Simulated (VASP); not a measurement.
# Li2Ca (Fd-3m) in VASP: a series of runs, part 2 of 3

VASP 6.6.1.

### Step 3. Single point, PBEsol (25.53 Å³/atom)

This run uses another cell than the first one, of 25.53 Å³/atom.

INCAR

```
PREC = Accurate ; ENCUT = 520
EDIFF = 1E-6 ; ISMEAR = 0
SIGMA = 0.1 ; LREAL = F
LASPH = T ; NELM = 80
ALGO = Normal ; ISIF = 2
LWAVE = F ; LCHARG = F
GGA = PS ; NBANDS = 25
```

KPOINTS

```
Automatic mesh
0
Gamma
  8 8 8
```

POSCAR

```
Li2Ca
1.0
    0.0000000000      4.2467582308      4.2467582308
    4.2467582308      0.0000000000      4.2467582308
    4.2467582308      4.2467582308      0.0000000000
Li Ca
4 2
Direct
    0.1250000000      0.1250000000      0.1250000000
    0.6250000000      0.1250000000      0.1250000000
    0.1250000000      0.1250000000      0.6250000000
    0.1250000000      0.6250000000      0.1250000000
    0.5000000000      0.5000000000      0.5000000000
    0.7500000000      0.7500000000      0.7500000000
```

Potentials or basis: VASP PAW PBE potentials, release 64 (Li_sv, Ca_sv).

On the command line:

```console
$ cat potpaw_PBE.64/Li_sv/POTCAR potpaw_PBE.64/Ca_sv/POTCAR > POTCAR
$ mpirun -np 1 vasp_std > vasp.out
```

OUTCAR:

```text
PREC = Accurate
   ENCUT = 520
   EDIFF = 1E-6
   ISMEAR = 0
   LREAL = F
   LASPH = T
   NELM = 80
   ISIF = 2
   GGA = PS

 ion  position               nearest neighbor table
   1  0.125  0.125  0.125-
   2  0.625  0.125  0.125-
   3  0.125  0.125  0.625-
   4  0.125  0.625  0.125-
   5  0.500  0.500  0.500-
   6  0.750  0.750  0.750-

  LATTYP: Found a face centered cubic cell.
 ALAT       =     8.4935164616

  Lattice vectors:

 A1 = (   0.0000000000,   4.2467582308,   4.2467582308)
 A2 = (   4.2467582308,   0.0000000000,   4.2467582308)
 A3 = (   4.2467582308,   4.2467582308,   0.0000000000)

Analysis of symmetry for initial positions (statically):
=====================================================================
 Subroutine PRICEL returns:
 Original cell was already a primitive cell.

 Routine SETGRP: Setting up the symmetry group for a
 face centered cubic supercell.

 Subroutine GETGRP returns: Found 48 space group operations
 (whereof 24 operations were pure point group operations)
 out of a pool of 48 trial point group operations.

The static configuration has the point symmetry T_d .
 The point group associated with its full space group is O_h .

Analysis of symmetry for dynamics (positions and initial velocities):
=====================================================================
 Subroutine PRICEL returns:
 Original cell was already a primitive cell.

 Routine SETGRP: Setting up the symmetry group for a
 face centered cubic supercell.

 Subroutine GETGRP returns: Found 48 space group operations
 (whereof 24 operations were pure point group operations)
 out of a pool of 48 trial point group operations.

[... 125 lines left out ...]
   EFERMI_NEDOS =   21; number of points for ismear=-14 and -15
   IALGO  =     38    algorithm
   IMIX   =      4    mixing-type and parameters
     AMIX     =   0.40;   BMIX     =  1.00
     AMIX_MAG =   1.60;   BMIX_MAG =  1.00
  volume/ion in A,a.u.               =      25.53       172.29
  Fermi-wavevector in a.u.,A,eV,Ry     =   0.971383  1.835648 12.838260  0.943585
  Thomas-Fermi vector in A             =   2.101596
   LORBIT       =      0    0 simple, 1 ext, 2 COOP (PROOUT), +10 PAW based schemes
   GGA     = PS    functional components
   LHFCALC =     F    Hartree Fock is set to
   AEXX    =    0.0000 exact exchange contribution
   IVDW    =     0    specifies the selected vdW correction
   LEPSILON=     F    determine dielectric tensor
   LRPA    =     F    only Hartree local field effects (RPA)
 non-spin polarized calculation
 Gauss-broadening in eV      SIGMA  =   0.10
  energy-cutoff  :      520.00
  volume of cell :      153.18
 maximum number of plane-waves:      4156
 NGX is ok and might be reduce to    48
   NGX = 23   NGY = 23   NGZ = 23

 number of electron      31.9999976 magnetization

 Free energy of the ion-electron system (eV)
  ---------------------------------------------------
  ext. energy  EPLUGINS =         0.00000000
  ---------------------------------------------------
  free energy    TOTEN  =       -12.20590341 eV

  energy without entropy =      -12.18330524  energy(sigma->0) =      -12.19460433

 E-fermi :   1.5945     XC(G=0):  -7.6456

 val. band max:        1.5778013507   @ k =   0.5000   0.1250   0.0000
 cond. band min:       1.6082920076   @ k =   0.1250   0.1250   0.0000
 fundamental gap:      0.0304906570
 Fermi energy:         1.5945207823

 k-point     1 :       0.0000    0.0000    0.0000
  band No.  band energies     occupation
      1     -44.1265      2.00000
      2     -44.1106      2.00000
      3     -44.1106      2.00000
      4     -44.1106      2.00000
      5     -40.1642      2.00000
      6     -40.1434      2.00000
[... 661 lines left out ...]
     24       4.4456      0.00000
     25       4.9949      0.00000

 [... further k-points ...]

------------------------ aborting loop because EDIFF is reached ----------------------------------------

  FORCE on cell =-STRESS in cart. coord.  units (eV):
  Direction    XX          YY          ZZ          XY          YZ          ZX
  --------------------------------------------------------------------------------------
  -------------------------------------------------------------------------------------
  Total        1.0631821      1.0631821      1.0631821     -0.0000000     -0.0000000     -0.0000000
  in kB       11.1202777     11.1202777     11.1202777     -0.0000000     -0.0000000     -0.0000000
  external PRESSURE =      11.1202777 kB  Pullay stress =       0.0000000 kB

 VOLUME and BASIS-vectors are now :
 -----------------------------------------------------------------------------
  energy-cutoff  :      520.00
  volume of cell :      153.18
      direct lattice vectors                 reciprocal lattice vectors
     0.000000000  4.246758231  4.246758231    -0.117736865  0.117736865  0.117736865
     4.246758231  0.000000000  4.246758231     0.117736865 -0.117736865  0.117736865
     4.246758231  4.246758231  0.000000000     0.117736865  0.117736865 -0.117736865

 POSITION                                       TOTAL-FORCE (eV/Angst)
 -----------------------------------------------------------------------------------
      1.06169      1.06169      1.06169         0.000000      0.000000      0.000000
      1.06169      3.18507      3.18507         0.000000      0.000000      0.000000
      3.18507      3.18507      1.06169         0.000000      0.000000      0.000000
      3.18507      1.06169      3.18507         0.000000      0.000000      0.000000
      4.24676      4.24676      4.24676        -0.000000      0.000000     -0.000000
      6.37014      6.37014      6.37014         0.000000     -0.000000      0.000000
 -----------------------------------------------------------------------------------
    total drift:                               -0.000000      0.000000      0.000000

  FREE ENERGIE OF THE ION-ELECTRON SYSTEM (eV)
  ---------------------------------------------------
  free  energy   TOTEN  =       -12.2059034136 eV

  energy  without entropy=      -12.1833052399  energy(sigma->0) =      -12.19460433
```

OSZICAR:

```text
N       E                     dE             d eps       ncg     rms          rms(c)
DAV:   1     0.262267573178E+03    0.26227E+03   -0.14639E+04  1450   0.124E+03
DAV:   2     0.171651315189E+02   -0.24510E+03   -0.23687E+03  1533   0.364E+02
DAV:   3    -0.857908873902E+01   -0.25744E+02   -0.25230E+02  2778   0.713E+01
DAV:   4    -0.120220064172E+02   -0.34429E+01   -0.34255E+01  2338   0.339E+01
DAV:   5    -0.123743574510E+02   -0.35235E+00   -0.35230E+00  2628   0.775E+00    0.382E+00
DAV:   6    -0.122489867697E+02    0.12537E+00   -0.14675E-01  1926   0.206E+00    0.213E+00
DAV:   7    -0.122058086595E+02    0.43178E-01   -0.16856E-01  2201   0.162E+00    0.157E-01
DAV:   8    -0.122059419307E+02   -0.13327E-03   -0.16802E-02  2293   0.637E-01    0.809E-02
DAV:   9    -0.122058689202E+02    0.73010E-04   -0.52150E-04  2211   0.129E-01    0.395E-02
DAV:  10    -0.122059030183E+02   -0.34098E-04   -0.11488E-04  2274   0.569E-02    0.914E-03
DAV:  11    -0.122059034136E+02   -0.39529E-06   -0.53903E-06  1914   0.126E-02
   1 F= -.12205903E+02 E0= -.12194604E+02  d E =-.225982E-01
```

Run time: 54 s. Hardware: 1 thread of Intel Xeon 6975P-C (Granite Rapids), shared host; peak memory 0.36 GiB.

What came out:

```yaml
Free_energy: -12.2059 eV
Band_gap_on_the_k_mesh: zero (bands 16 and 17 overlap by 0.57 eV)
```

Caveat: the cutoff is under 1.25 times the usual one of these potentials, so pressure, stress and relaxed cells hold a basis-set (Pulay) error; the PAW data sets were made with another functional, which shifts forces and pressure a little.

(Continued in part 3 of 3.)

The gap in the log of VASP goes by the Fermi energy; the results here count the filled bands.